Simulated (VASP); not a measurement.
# Ba3Sr (I4/mmm) in VASP: single point with PBEsol

Aim: the single point of Ba3Sr with PBEsol.

Program: VASP 6.6.1. These are calculated values, not measurements. Logs are shortened: lines on timing, memory, paths and dates and some standing lists are left out, and cuts for length are marked.

### Step 1. The cell of the first run

The structure is tetragonal, space group I4/mmm (No. 139). Conventional cell: a = 6.305 Å, b = 6.305 Å, c = 13.033 Å, α = 90.00°, β = 90.00°, γ = 90.00°. Within 5.8 Å of Ba (site symmetry -4m2) lie 8 Ba at 4.46 to 4.53 Å and 4 Sr at 4.53 Å. Within 5.8 Å of Ba (site symmetry 4/mmm) lie 4 Sr at 4.46 Å and 8 Ba at 4.53 Å. Sr (site symmetry 4/mmm) has 12 Ba at 4.46 to 4.53 Å within 5.8 Å.

### Step 2. Single point, PBEsol

INCAR

```
SYSTEM = Ba3Sr
PREC     = Accurate       ! precision mode
ENCUT    = 520            ! plane-wave cutoff, eV
EDIFF    = 1E-7           ! SCF threshold, eV
ISMEAR   = -1             ! smearing method
SIGMA    = 0.05           ! smearing width, eV
LREAL    = .False.        ! projectors in reciprocal space
LASPH    = .True.         ! aspherical terms in the spheres
NELM     = 100            ! most SCF steps
ALGO     = Normal         ! electronic algorithm
ISIF     = 2              ! what is computed and relaxed
LWAVE    = .False.        ! write WAVECAR
LCHARG   = .False.        ! write CHGCAR
GGA      = PS             ! functional
NBANDS   = 28             ! bands
```

KPOINTS

```
regular mesh
0
Gamma
  6 6 6
  0 0 0
```

POSCAR

```
Ba3Sr
1.0
   -3.1526080000      3.1526080000      6.5167030000
    3.1526080000     -3.1526080000      6.5167030000
    3.1526080000      3.1526080000     -6.5167030000
Ba Sr
3 1
Direct
    0.7500000000      0.2500000000      0.5000000000
    0.2500000000      0.7500000000      0.5000000000
    0.5000000000      0.5000000000      0.0000000000
    0.0000000000      0.0000000000      0.0000000000
```

Potentials or basis: VASP PAW PBE potentials, release 64 (Ba_sv, Sr_sv).

On the command line:

```sh
> cat potpaw_PBE.64/Ba_sv/POTCAR potpaw_PBE.64/Sr_sv/POTCAR > POTCAR
> mpirun -np 1 vasp_std > vasp.out
```

OUTCAR:

```text
SYSTEM = Ba3Sr
   PREC = Accurate
   ENCUT = 520
   EDIFF = 1E-7
   ISMEAR = -1
   LREAL = .False.
   LASPH = .True.
   NELM = 100
   ISIF = 2
   GGA = PS

 ion  position               nearest neighbor table
   1  0.750  0.250  0.500-   2 4.46   2 4.46   2 4.46   2 4.46   4 4.53   3 4.53   4 4.53   4 4.53
                             3 4.53   3 4.53   4 4.53   3 4.53
   2  0.250  0.750  0.500-   1 4.46   1 4.46   1 4.46   1 4.46   4 4.53   3 4.53   4 4.53   3 4.53
                             4 4.53   4 4.53   3 4.53   3 4.53
   3  0.500  0.500  0.000-   4 4.46   4 4.46   4 4.46   4 4.46   2 4.53   1 4.53   2 4.53   1 4.53
                             2 4.53   2 4.53   1 4.53   1 4.53
   4  0.000  0.000  0.000-   3 4.46   3 4.46   3 4.46   3 4.46   2 4.53   1 4.53   2 4.53   2 4.53
                             1 4.53   1 4.53   2 4.53   1 4.53

  LATTYP: Found a body centered tetragonal cell.
 ALAT       =     6.3052160000
 C/A-ratio  =     2.0670831895

  Lattice vectors:

 A1 = (  -3.1526080000,   3.1526080000,   6.5167030000)
 A2 = (   3.1526080000,  -3.1526080000,   6.5167030000)
 A3 = (   3.1526080000,   3.1526080000,  -6.5167030000)

Analysis of symmetry for initial positions (statically):
=====================================================================
 Subroutine PRICEL returns:
 Original cell was already a primitive cell.

 Routine SETGRP: Setting up the symmetry group for a
 body centered tetragonal supercell.

 Subroutine GETGRP returns: Found 16 space group operations
 (whereof 16 operations were pure point group operations)
 out of a pool of 16 trial point group operations.

The static configuration has the point symmetry D_4h.

Analysis of symmetry for dynamics (positions and initial velocities):
=====================================================================
 Subroutine PRICEL returns:
 Original cell was already a primitive cell.

 Routine SETGRP: Setting up the symmetry group for a
 body centered tetragonal supercell.

 Subroutine GETGRP returns: Found 16 space group operations
 (whereof 16 operations were pure point group operations)
 out of a pool of 16 trial point group operations.

The dynamic configuration has the point symmetry D_4h.

 Subroutine INISYM returns: Found 16 space group operations
 (whereof 16 operations are pure point group operations),
 and found     1 'primitive' translations

----------------------------------------------------------------------------------------

[... 96 lines left out ...]
   EDIFF  = 0.1E-06   stopping-criterion for ELM
   LREAL  =      F    real-space projection
   EDIFFG = 0.1E-05   stopping-criterion for IOM
   NSW    =      0    number of steps for IOM
   IBRION =     -1    ionic relax: 0-MD 1-quasi-New 2-CG
   NFREE  =      0    steps in history (QN), initial steepest desc. (CG)
   ISIF   =      2    stress and relaxation
   ISYM   =      2    0-nonsym 1-usesym 2-fastsym
   POTIM  = 0.5000    time-step for ionic-motion
   TEBEG  =    0.0;   TEEND  =   0.0 temperature during run
   PSTRESS=    0.0 pullay stress
   NELECT =      40.0000    total number of electrons
   NUPDOWN=      -1.0000    fix difference up-down
   EMIN   =  10.00;   EMAX   =-10.00  energy-range for DOS
   EFERMI =   0.00;   METHOD = LEGACY
   ISMEAR =    -1;   SIGMA  =   0.05  broadening in eV -4-tet -1-fermi 0-gaus
   EFERMI_NEDOS =   21; number of points for ismear=-14 and -15
   IALGO  =     38    algorithm
   IMIX   =      4    mixing-type and parameters
     AMIX     =   0.40;   BMIX     =  1.00
     AMIX_MAG =   1.60;   BMIX_MAG =  1.00
  volume/ion in A,a.u.               =      64.77       437.08
  Fermi-wavevector in a.u.,A,eV,Ry     =   0.878251  1.659655 10.494522  0.771326
  Thomas-Fermi vector in A             =   1.998312
   LORBIT       =      0    0 simple, 1 ext, 2 COOP (PROOUT), +10 PAW based schemes
   GGA     = PS    functional components
   LHFCALC =     F    Hartree Fock is set to
   AEXX    =    0.0000 exact exchange contribution
   IVDW    =     0    specifies the selected vdW correction
   LEPSILON=     F    determine dielectric tensor
   LRPA    =     F    only Hartree local field effects (RPA)
 non-spin polarized calculation
  energy-cutoff  :      520.00
  volume of cell :      259.08
 maximum number of plane-waves:      6996
   NGX = 29   NGY = 29   NGZ = 29

 number of electron      40.0000002 magnetization

 Free energy of the ion-electron system (eV)
  ---------------------------------------------------
  ext. energy  EPLUGINS =         0.00000000
  ---------------------------------------------------
  free energy    TOTEN  =        -8.14536848 eV

  energy without entropy =       -8.09098757  energy(sigma->0) =       -8.11817803

 E-fermi :   1.4020     XC(G=0):  -7.2988

 val. band max:        1.4015276645   @ k =  -0.3333  -0.3333   0.3333
 cond. band min:       1.4083232466   @ k =  -0.3333   0.5000   0.3333
 fundamental gap:      0.0067955821
 Fermi energy:         1.4019659334

 k-point     1 :       0.0000    0.0000    0.0000
  band No.  band energies     occupation
      1     -35.3220      2.00000
      2     -27.6049      2.00000
      3     -27.5730      2.00000
      4     -27.5657      2.00000
      5     -17.3088      2.00000
      6     -17.3088      2.00000
[... 733 lines left out ...]
     27       2.7124      0.00000
     28       3.3820      0.00000

 [... further k-points ...]

------------------------ aborting loop because EDIFF is reached ----------------------------------------

  FORCE on cell =-STRESS in cart. coord.  units (eV):
  Direction    XX          YY          ZZ          XY          YZ          ZX
  --------------------------------------------------------------------------------------
  -------------------------------------------------------------------------------------
  Total       -1.5132012     -1.5132012     -1.6348020      0.0000000      0.0000000      0.0000000
  in kB       -9.3579214     -9.3579214    -10.1099238      0.0000000      0.0000000      0.0000000
  external PRESSURE =      -9.6085888 kB  Pullay stress =       0.0000000 kB

 VOLUME and BASIS-vectors are now :
 -----------------------------------------------------------------------------
  energy-cutoff  :      520.00
  volume of cell :      259.08
      direct lattice vectors                 reciprocal lattice vectors
    -3.152608000  3.152608000  6.516703000     0.000000000  0.158598849  0.076725915
     3.152608000 -3.152608000  6.516703000     0.158598849  0.000000000  0.076725915
     3.152608000  3.152608000 -6.516703000     0.158598849  0.158598849  0.000000000

 POSITION                                       TOTAL-FORCE (eV/Angst)
 -----------------------------------------------------------------------------------
      0.00000      3.15261      3.25835        -0.000000      0.000000      0.000000
      3.15261      0.00000      3.25835         0.000000     -0.000000      0.000000
      0.00000      0.00000      6.51670        -0.000000     -0.000000     -0.000000
      0.00000      0.00000      0.00000        -0.000000     -0.000000     -0.000000
 -----------------------------------------------------------------------------------
    total drift:                               -0.000000     -0.000000      0.000000

  FREE ENERGIE OF THE ION-ELECTRON SYSTEM (eV)
  ---------------------------------------------------
  free  energy   TOTEN  =        -8.1453684840 eV

  energy  without entropy=       -8.0909875690  energy(sigma->0) =       -8.11817803
```

OSZICAR:

```text
N       E                     dE             d eps       ncg     rms          rms(c)
DAV:   1     0.308851785840E+03    0.30885E+03   -0.16309E+04  1680   0.117E+03
DAV:   2     0.142391717559E+02   -0.29461E+03   -0.28982E+03  2508   0.242E+02
DAV:   3    -0.727486168829E+01   -0.21514E+02   -0.21194E+02  2288   0.653E+01
DAV:   4    -0.817855319113E+01   -0.90369E+00   -0.89961E+00  2784   0.973E+00
DAV:   5    -0.819342813753E+01   -0.14875E-01   -0.14834E-01  2176   0.111E+00    0.964E+00
DAV:   6    -0.815547965086E+01    0.37948E-01   -0.82483E-02  2296   0.106E+00    0.601E+00
DAV:   7    -0.814646992920E+01    0.90097E-02   -0.13610E-01  2176   0.152E+00    0.363E-01
DAV:   8    -0.814539203412E+01    0.10779E-02   -0.21918E-02  2364   0.390E-01    0.160E-01
DAV:   9    -0.814535900406E+01    0.33030E-04   -0.80001E-04  2168   0.974E-02    0.723E-02
DAV:  10    -0.814537154056E+01   -0.12536E-04   -0.12131E-04  2524   0.428E-02    0.125E-02
DAV:  11    -0.814536842391E+01    0.31166E-05   -0.11495E-05  2180   0.154E-02    0.894E-03
DAV:  12    -0.814536845308E+01   -0.29167E-07   -0.40788E-06  2208   0.607E-03    0.197E-03
DAV:  13    -0.814536848402E+01   -0.30941E-07   -0.26158E-07  1716   0.203E-03
   1 F= -.81453685E+01 E0= -.81181780E+01  d E =-.543809E-01
```

stdout:

```text
POSCAR found type information on POSCAR BaSr
 POSCAR found :  2 types and       4 ions
 scaLAPACK will be used
 -----------------------------------------------------------------------------
|                                                                             |
|                                                                             |
|     You enforced a specific xc type in the INCAR file but a different       |
|     I HOPE YOU KNOW WHAT YOU ARE DOING!                                     |
|                                                                             |
 -----------------------------------------------------------------------------

 LDA part: xc-table for (Slater+PW92), standard interpolation
 POSCAR, INCAR and KPOINTS ok, starting setup
 FFT: planning ... GRIDC
 FFT: planning ... GRID_SOFT
 FFT: planning ... GRID
 WAVECAR not read
 entering main loop
```

Run time: 8.3 min. Hardware: 1 thread of AMD EPYC 7R43 (Zen 3), shared host; peak memory 0.54 GiB.

What came out:

| Item | Value |
| --- | --- |
| Free energy | -8.1454 eV |
| Pressure | -1.0 GPa |
| Band gap on the k mesh | zero (bands 20 and 21 overlap by 0.14 eV) |

Stress tensor (GPa, compression positive):
```
-0.94  0.00  0.00
 0.00 -0.94  0.00
 0.00  0.00 -1.01
```

Levels at points of the mesh, in eV from the Fermi level:
```tsv
k point	band 18	band 19	band 20	band 21	band 22	band 23
(0.00, 0.00, 0.00)	-0.80	-0.27	-0.03	0.08	0.43	0.43
(0.50, 0.00, 0.00)	-1.50	-0.27	0.01	0.23	0.40	0.48
(0.50, 0.50, 0.00)	-0.89	-0.86	-0.68	0.35	0.54	0.77
(0.50, 0.50, 0.50)	-1.79	-0.82	-0.63	-0.08	-0.08	0.51
```

Caveat: the PAW data sets were made with another functional, which shifts forces and pressure a little; spin-orbit coupling is left out, which moves the levels of the heavy elements.
